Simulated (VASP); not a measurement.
# TiRh (F-43m) in VASP: a series of runs

The runs below take TiRh through single point, relaxation of cell and atoms, with PBE.

All numbers are computed with VASP 6.6.1; they aren't measurements. Logs are shortened: lines on timing, memory, paths and dates and some standing lists are left out, and cuts for length are marked.

**1. The cell of the first run**

It takes space group F-43m (No. 216, cubic). The conventional cell has a = 4.977 Å, b = 4.977 Å, c = 4.977 Å, α = 90.00°, β = 90.00°, γ = 90.00°. Within 2.9 Å of Ti (site symmetry -43m) lie 4 Rh at 2.16 Å. Within 2.9 Å of Rh (site symmetry -43m) lie 4 Ti at 2.16 Å.

The cell was generated, and may not be a known phase.

**2. Single point, PBE**

INCAR

```
ALGO = Normal
EDIFF = 1E-6
ENCUT = 500
GGA = PE
GGA_COMPAT = F
ISIF = 2
ISMEAR = 0
LASPH = T
LCHARG = F
LREAL = F
LWAVE = F
NBANDS = 20
NELM = 120
PREC = Accurate
SIGMA = 0.1
```

KPOINTS

```
k-points
0
Gamma
  6 6 6
```

POSCAR

```
TiRh
1.0
    0.0000000000      2.4886758500      2.4886758500
    2.4886758500      0.0000000000      2.4886758500
    2.4886758500      2.4886758500      0.0000000000
Ti Rh
1 1
Direct
    0.0000000000      0.0000000000      0.0000000000
    0.7500000000      0.7500000000      0.7500000000
```

Potentials or basis: VASP PAW PBE potentials, release 64 (Ti_sv, Rh_pv).

Command:

```bash
$ cat potpaw_PBE.64/Ti_sv/POTCAR potpaw_PBE.64/Rh_pv/POTCAR > POTCAR
$ mpirun -np 1 vasp_std > vasp.out
```

OUTCAR:

```text
EDIFF = 1E-6
   ENCUT = 500
   GGA = PE
   ISIF = 2
   ISMEAR = 0
   LASPH = T
   LREAL = F
   NELM = 120
   PREC = Accurate

 ion  position               nearest neighbor table
   1  0.000  0.000  0.000-   2 2.16   2 2.16   2 2.16   2 2.16
   2  0.750  0.750  0.750-   1 2.16   1 2.16   1 2.16   1 2.16

  LATTYP: Found a face centered cubic cell.
 ALAT       =     4.9773517000

  Lattice vectors:

 A1 = (   0.0000000000,   2.4886758500,   2.4886758500)
 A2 = (   2.4886758500,   0.0000000000,   2.4886758500)
 A3 = (   2.4886758500,   2.4886758500,   0.0000000000)

Analysis of symmetry for initial positions (statically):
=====================================================================
 Subroutine PRICEL returns:
 Original cell was already a primitive cell.

 Routine SETGRP: Setting up the symmetry group for a
 face centered cubic supercell.

 Subroutine GETGRP returns: Found 24 space group operations
 (whereof 24 operations were pure point group operations)
 out of a pool of 48 trial point group operations.

The static configuration has the point symmetry T_d .

Analysis of symmetry for dynamics (positions and initial velocities):
=====================================================================
 Subroutine PRICEL returns:
 Original cell was already a primitive cell.

 Routine SETGRP: Setting up the symmetry group for a
 face centered cubic supercell.

 Subroutine GETGRP returns: Found 24 space group operations
 (whereof 24 operations were pure point group operations)
 out of a pool of 48 trial point group operations.

The dynamic configuration has the point symmetry T_d .

 Subroutine INISYM returns: Found 24 space group operations
 (whereof 24 operations are pure point group operations),
 and found     1 'primitive' translations

----------------------------------------------------------------------------------------

                                     Primitive cell

  volume of cell :      30.8273

  direct lattice vectors                    reciprocal lattice vectors
     0.000000000  2.488675850  2.488675850    -0.200910054  0.200910054  0.200910054
     2.488675850  0.000000000  2.488675850     0.200910054 -0.200910054  0.200910054
     2.488675850  2.488675850  0.000000000     0.200910054  0.200910054 -0.200910054

  length of vectors
     3.519519139  3.519519139  3.519519139     0.347986422  0.347986422  0.347986422

  position of ions in fractional coordinates (direct lattice)
     0.000000000  0.000000000  0.000000000
     0.750000000  0.750000000  0.750000000
[... 66 lines left out ...]
   ENCUT  =  500.0 eV  36.75 Ry    6.06 a.u.   6.42  6.42  6.42*2*pi/ulx,y,z
   NELM   =    120;   NELMIN=  2; NELMDL= -5     # of ELM steps
   EDIFF  = 0.1E-05   stopping-criterion for ELM
   LREAL  =      F    real-space projection
   EDIFFG = 0.1E-04   stopping-criterion for IOM
   NSW    =      0    number of steps for IOM
   IBRION =     -1    ionic relax: 0-MD 1-quasi-New 2-CG
   NFREE  =      0    steps in history (QN), initial steepest desc. (CG)
   ISIF   =      2    stress and relaxation
   ISYM   =      2    0-nonsym 1-usesym 2-fastsym
   POTIM  = 0.5000    time-step for ionic-motion
   TEBEG  =    0.0;   TEEND  =   0.0 temperature during run
   PSTRESS=    0.0 pullay stress
   NELECT =      27.0000    total number of electrons
   NUPDOWN=      -1.0000    fix difference up-down
   EMIN   =  10.00;   EMAX   =-10.00  energy-range for DOS
   EFERMI =   0.00;   METHOD = LEGACY
   ISMEAR =     0;   SIGMA  =   0.10  broadening in eV -4-tet -1-fermi 0-gaus
   EFERMI_NEDOS =   21; number of points for ismear=-14 and -15
   IALGO  =     38    algorithm
   IMIX   =      4    mixing-type and parameters
     AMIX     =   0.40;   BMIX     =  1.00
     AMIX_MAG =   1.60;   BMIX_MAG =  1.00
  volume/ion in A,a.u.               =      15.41       104.02
  Fermi-wavevector in a.u.,A,eV,Ry     =   1.566334  2.959942 33.380570  2.453403
  Thomas-Fermi vector in A             =   2.668678
   LORBIT       =      0    0 simple, 1 ext, 2 COOP (PROOUT), +10 PAW based schemes
   GGA     = PE    functional components
   LHFCALC =     F    Hartree Fock is set to
   AEXX    =    0.0000 exact exchange contribution
   IVDW    =     0    specifies the selected vdW correction
   LEPSILON=     F    determine dielectric tensor
   LRPA    =     F    only Hartree local field effects (RPA)
 non-spin polarized calculation
 Gauss-broadening in eV      SIGMA  =   0.10
  energy-cutoff  :      500.00
  volume of cell :       30.83
 maximum number of plane-waves:       797
 NGX is ok and might be reduce to    28
   NGX = 13   NGY = 13   NGZ = 13

 number of electron      27.0000002 magnetization

 Free energy of the ion-electron system (eV)
  ---------------------------------------------------
  ext. energy  EPLUGINS =         0.00000000
  ---------------------------------------------------
  free energy    TOTEN  =       -12.31395290 eV

  energy without entropy =      -12.29418932  energy(sigma->0) =      -12.30407111

 E-fermi :  10.0159     XC(G=0): -12.3014

 val. band max:       10.0000114478   @ k =   0.5000   0.5000   0.0000
 cond. band min:      10.0553543694   @ k =   0.5000   0.3333   0.1667
 fundamental gap:      0.0553429215
 Fermi energy:        10.0159047963

 k-point     1 :       0.0000    0.0000    0.0000
  band No.  band energies     occupation
      1     -46.7905      2.00000
      2     -37.0447      2.00000
      3     -37.0447      2.00000
      4     -37.0447      2.00000
      5     -23.1419      2.00000
      6     -23.1419      2.00000
[... 357 lines left out ...]
     19      15.3402      0.00000
     20      15.4758      0.00000

------------------------ aborting loop because EDIFF is reached ----------------------------------------

  FORCE on cell =-STRESS in cart. coord.  units (eV):
  Direction    XX          YY          ZZ          XY          YZ          ZX
  --------------------------------------------------------------------------------------
  -------------------------------------------------------------------------------------
  Total       13.1997906     13.1997906     13.1997906     -0.0000000      0.0000000     -0.0000000
  in kB      686.0292414    686.0292414    686.0292414     -0.0000000      0.0000000     -0.0000000
  external PRESSURE =     686.0292414 kB  Pullay stress =       0.0000000 kB

 VOLUME and BASIS-vectors are now :
 -----------------------------------------------------------------------------
  energy-cutoff  :      500.00
  volume of cell :       30.83
      direct lattice vectors                 reciprocal lattice vectors
     0.000000000  2.488675850  2.488675850    -0.200910054  0.200910054  0.200910054
     2.488675850  0.000000000  2.488675850     0.200910054 -0.200910054  0.200910054
     2.488675850  2.488675850  0.000000000     0.200910054  0.200910054 -0.200910054

 POSITION                                       TOTAL-FORCE (eV/Angst)
 -----------------------------------------------------------------------------------
      0.00000      0.00000      0.00000         0.000000     -0.000000      0.000000
      3.73301      3.73301      3.73301        -0.000000      0.000000     -0.000000
 -----------------------------------------------------------------------------------
    total drift:                               -0.000000     -0.000000     -0.000000

  FREE ENERGIE OF THE ION-ELECTRON SYSTEM (eV)
  ---------------------------------------------------
  free  energy   TOTEN  =       -12.3139529015 eV

  energy  without entropy=      -12.2941893158  energy(sigma->0) =      -12.30407111
```

OSZICAR:

```text
N       E                     dE             d eps       ncg     rms          rms(c)
DAV:   1     0.304000091476E+03    0.30400E+03   -0.14890E+04   640   0.156E+03
DAV:   2     0.140545446114E+01   -0.30259E+03   -0.29323E+03   656   0.462E+02
DAV:   3    -0.127598127558E+02   -0.14165E+02   -0.13944E+02   896   0.104E+02
DAV:   4    -0.130626154951E+02   -0.30280E+00   -0.30231E+00   740   0.133E+01
DAV:   5    -0.130715062760E+02   -0.88908E-02   -0.88904E-02   820   0.200E+00    0.166E+01
DAV:   6    -0.129356467445E+02    0.13586E+00   -0.92356E+00   760   0.311E+01    0.118E+01
DAV:   7    -0.122725224111E+02    0.66312E+00   -0.49133E+00   676   0.206E+01    0.671E+00
DAV:   8    -0.123172022714E+02   -0.44680E-01   -0.40802E-01   724   0.679E+00    0.183E+00
DAV:   9    -0.123131471990E+02    0.40551E-02   -0.15913E-01   736   0.432E+00    0.376E-01
DAV:  10    -0.123137138709E+02   -0.56667E-03   -0.60279E-03   836   0.825E-01    0.161E-01
DAV:  11    -0.123139218893E+02   -0.20802E-03   -0.13415E-03   748   0.341E-01    0.399E-02
DAV:  12    -0.123139510408E+02   -0.29152E-04   -0.24035E-04   752   0.112E-01    0.133E-02
DAV:  13    -0.123139520264E+02   -0.98560E-06   -0.20598E-05   716   0.416E-02    0.668E-03
DAV:  14    -0.123139529015E+02   -0.87507E-06   -0.16521E-06   644   0.107E-02
   1 F= -.12313953E+02 E0= -.12304071E+02  d E =-.197636E-01
```

stdout:

```text
POSCAR found type information on POSCAR TiRh
 POSCAR found :  2 types and       2 ions
 scaLAPACK will be used
 LDA part: xc-table for (Slater+PW92), standard interpolation
 POSCAR, INCAR and KPOINTS ok, starting setup
 FFT: planning ... GRIDC
 FFT: planning ... GRID_SOFT
 FFT: planning ... GRID
 WAVECAR not read
 entering main loop
```

Run time: 24 s. Hardware: 1 thread of Intel Xeon 8259CL, shared host; peak memory 0.16 GiB.

Results:

```
Free energy            : -12.3140 eV
Pressure               : 68.6 GPa
Band gap on the k mesh : zero (an odd number of electrons rules out a gap without spin polarisation)
```

Levels at points of the mesh, in eV from the Fermi level:
| k point | band 9 | band 10 | band 11 | band 12 | band 13 | band 14 | band 15 | band 16 | band 17 | band 18 |
| --- | --- | --- | --- | --- | --- | --- | --- | --- | --- | --- |
| (0.00, 0.00, 0.00) | -4.41 | -4.41 | -3.48 | -3.48 | -3.48 | 1.04 | 1.04 | 1.04 | 3.90 | 3.90 |
| (0.50, 0.00, 0.00) | -4.19 | -4.19 | -3.67 | -3.67 | -2.59 | -0.35 | 1.89 | 1.89 | 3.37 | 3.37 |
| (0.50, 0.50, 0.00) | -5.28 | -3.61 | -3.61 | -2.62 | -0.46 | -0.02 | 1.33 | 3.64 | 3.64 | 3.92 |

Caveat: the k points lie up to 0.36 Å⁻¹ apart, too coarse for converged energies and pressures of a metal.

**3. Single point, PBE**

This run uses another cell than the first one, of 21.79 Å³/atom.

INCAR

```
  PREC = Accurate
  ENCUT = 500
  EDIFF = 1E-6
  ISMEAR = 0
  SIGMA = 0.1
  LREAL = False
  LASPH = True
  NELM = 120
  ALGO = Normal
  ISIF = 2
  LWAVE = False
  LCHARG = False
  GGA = PE
  NBANDS = 20
  GGA_COMPAT = False
```

KPOINTS

```
regular mesh
0
Gamma
  6 6 6
```

POSCAR

```
TiRh
1.0
    0.0000000000      2.7931626112      2.7931626112
    2.7931626112      0.0000000000      2.7931626112
    2.7931626112      2.7931626112      0.0000000000
Ti Rh
1 1
Direct
    0.0000000000      0.0000000000      0.0000000000
    0.7500000000      0.7500000000      0.7500000000
```

Potentials or basis: VASP PAW PBE potentials, release 64 (Ti_sv, Rh_pv).

Command:

```bash
$ cat potpaw_PBE.64/Ti_sv/POTCAR potpaw_PBE.64/Rh_pv/POTCAR > POTCAR
$ mpirun -np 1 vasp_std > vasp.out
```

Run time: 33 s. Hardware: 1 thread of Intel Xeon 8259CL, shared host; peak memory 0.17 GiB.

Results (log left out):

| Quantity | Value |
| --- | --- |
| Free energy | -14.3767 eV |
| Pressure | 0.4 GPa |
| Band gap on the k mesh | zero (an odd number of electrons rules out a gap without spin polarisation) |

Levels at points of the mesh, in eV from the Fermi level:
```csv
k point,band 9,band 10,band 11,band 12,band 13,band 14,band 15,band 16,band 17,band 18
"(0.00, 0.00, 0.00)",-2.69,-2.69,-2.44,-2.44,-2.44,0.83,0.83,0.83,2.63,2.63
"(0.50, 0.00, 0.00)",-2.62,-2.62,-2.37,-2.37,-1.90,-0.46,1.35,1.35,2.35,2.35
"(0.50, 0.50, 0.00)",-3.26,-2.35,-2.35,-1.59,-0.63,-0.60,1.27,2.53,2.53,2.93
```

**4. Relaxation of cell and atoms, PBE**

INCAR

```
PREC = Accurate
ENCUT = 500
EDIFF = 1E-7
ISMEAR = 0
SIGMA = 0.1
LREAL = F
LASPH = T
NELM = 120
ALGO = Normal
ISIF = 3
LWAVE = F
LCHARG = F
GGA = PE
IBRION = 2
NSW = 90
EDIFFG = -0.04
GGA_COMPAT = F
NELMIN = 4
```

KPOINTS

```
Automatic mesh
0
Gamma
  6 6 6
```

POSCAR

```
TiRh
1.0
    0.0000000000      2.4886758500      2.4886758500
    2.4886758500      0.0000000000      2.4886758500
    2.4886758500      2.4886758500      0.0000000000
Ti Rh
1 1
Direct
    0.0000000000      0.0000000000      0.0000000000
    0.7500000000      0.7500000000      0.7500000000
```

Command:

```bash
$ cat potpaw_PBE.64/Ti_sv/POTCAR potpaw_PBE.64/Rh_pv/POTCAR > POTCAR
$ mpirun -np 1 vasp_std > vasp.out
```

It took 2.2 min on 1 thread of Intel Xeon 8259CL, shared host; peak memory 0.16 GiB.

The run converged. Its results:

- Free energy: -14.3423 eV
- Relaxed volume: 21.69 Å³/atom
- Relaxed cell: a = 3.944 Å, b = 3.944 Å, c = 3.944 Å, α = 60.00°, β = 60.00°, γ = 60.00°
- Space group after relaxing (to 0.1 Å): F-43m (No. 216)
- Energy gained by relaxing: 1014.2 meV/atom
- Ionic steps: 5
- Pressure after relaxing: 0.0 GPa
- Band gap on the k mesh: zero (an odd number of electrons rules out a gap without spin polarisation)

Step by step:
```tsv
step	energy change (eV)	largest force (eV/Å)	pressure (GPa)	volume (Å³)
1	0.0000	0.0000	68.61	30.83
2	0.1280	0.0000	-15.97	70.65
3	-2.0124	0.0000	-3.24	44.93
4	-2.0265	0.0000	-1.16	43.91
5	-2.0283	0.0000	0.03	43.39
```

Final structure:
```
CELL_PARAMETERS angstrom
0.00000 2.78898 2.78898
2.78898 0.00000 2.78898
2.78898 2.78898 0.00000
ATOMIC_POSITIONS crystal
Ti 0.00000 0.00000 0.00000
Rh 0.75000 0.75000 0.75000
```

Levels at points of the mesh, in eV from the Fermi level:
```
           k point  band 10  band 11  band 12  band 13  band 14  band 15  band 16  band 17
(0.00, 0.00, 0.00)    -2.71    -2.45    -2.45    -2.45     0.84     0.84     0.84     2.65
(0.50, 0.00, 0.00)    -2.64    -2.38    -2.38    -1.90    -0.45     1.36     1.36     2.36
(0.50, 0.50, 0.00)    -2.36    -2.36    -1.59    -0.62    -0.60     1.27     2.54     2.54
```

Caveat: the k points lie up to 0.33 Å⁻¹ apart in the final cell, too coarse for converged energies and pressures of a metal; the volume moved by over 15 % at a fixed basis, so the end points are rough.

**5. Single point, PBE, collinear spin, ferromagnetic start**

This run uses another cell than the first one, of 21.79 Å³/atom.

INCAR

```
PREC = Accurate
ENCUT = 500
EDIFF = 1E-6
ISMEAR = 0
SIGMA = 0.1
LREAL = False
LASPH = True
NELM = 200
ALGO = Normal
ISIF = 2
LWAVE = False
LCHARG = False
ISPIN = 2
MAGMOM = 1 1
LORBIT = 11
LMAXMIX = 4
GGA = PE
NBANDS = 24
GGA_COMPAT = False
```

KPOINTS is that of step 4.

POSCAR

```
TiRh
1.0
    0.0000000000      2.7931626112      2.7931626112
    2.7931626112      0.0000000000      2.7931626112
    2.7931626112      2.7931626112      0.0000000000
Ti Rh
1 1
Direct
    0.0000000000      0.0000000000      0.0000000000
    0.2500000000      0.2500000000      0.2500000000
```

Command:

```bash
$ cat potpaw_PBE.64/Ti_sv/POTCAR potpaw_PBE.64/Rh_pv/POTCAR > POTCAR
$ mpirun -np 1 vasp_std > vasp.out
```

It took 1.8 min on 1 thread of Intel Xeon 8259CL, shared host; peak memory 0.2 GiB.

It converged, with:

- Free energy: -14.3785 eV
- Pressure: 0.4 GPa
- Net moment: 0.40 μB per cell
- Site moments: Ti +0.29; Rh -0.01 μB
- Valence electrons inside the program's atomic spheres: Ti 10.30; Rh 14.04

Levels at points of the mesh, in eV from the Fermi level:
Spin up:
| k point | band 10 | band 11 | band 12 | band 13 | band 14 | band 15 | band 16 | band 17 | band 18 | band 19 |
| --- | --- | --- | --- | --- | --- | --- | --- | --- | --- | --- |
| (0.00, 0.00, 0.00) | -2.72 | -2.47 | -2.47 | -2.47 | 0.72 | 0.72 | 0.72 | 2.55 | 2.55 | 11.78 |
| (0.50, 0.00, 0.00) | -2.65 | -2.40 | -2.40 | -2.00 | -0.55 | 1.26 | 1.26 | 2.25 | 2.25 | 3.29 |
| (0.50, 0.50, 0.00) | -2.38 | -2.38 | -1.59 | -0.73 | -0.70 | 1.16 | 2.42 | 2.42 | 2.86 | 3.83 |
Spin down:
```csv
k point,band 11,band 12,band 13,band 14,band 15,band 16
"(0.00, 0.00, 0.00)",-2.43,-2.43,-2.43,0.95,0.95,0.95
"(0.50, 0.00, 0.00)",-2.35,-2.35,-1.81,-0.38,1.44,1.44
"(0.50, 0.50, 0.00)",-2.32,-1.60,-0.55,-0.52,1.39,2.64
```

Caveat: a moment this small can come from the mesh or the smearing.

**6. Summary**

| task | spin | cell | gap on the mesh (eV) | pressure (GPa) |
| --- | --- | --- | --- | --- |
| single point | off | a = 3.520 Å, angles 60.0°, 2 atoms | none | 68.6 |
| single point | off | a = 3.950 Å, angles 60.0°, 2 atoms | none | 0.4 |
| relaxation of cell and atoms | off | relaxed from a = 3.520 Å, angles 60.0°, 2 atoms | none | 0.0 |
| single point | collinear, ferromagnetic start | a = 3.950 Å, angles 60.0°, 2 atoms | none | 0.4 |

Alike in all rows: level PBE; potentials or basis VASP PAW PBE potentials, release 64 (Ti_sv, Rh_pv); k mesh 6 × 6 × 6; cutoff (eV) 500; smearing gaussian 0.1 eV.

Caveats: some runs use coarse meshes; the volume moved by over 15 % at a fixed basis, so the end points are rough (at least some runs); a moment this small can come from the mesh or the smearing (at least some runs).

Absolute energies hang on the potentials; compare differences alone.

The gap in the log of VASP goes by the Fermi energy; the results here count the filled bands.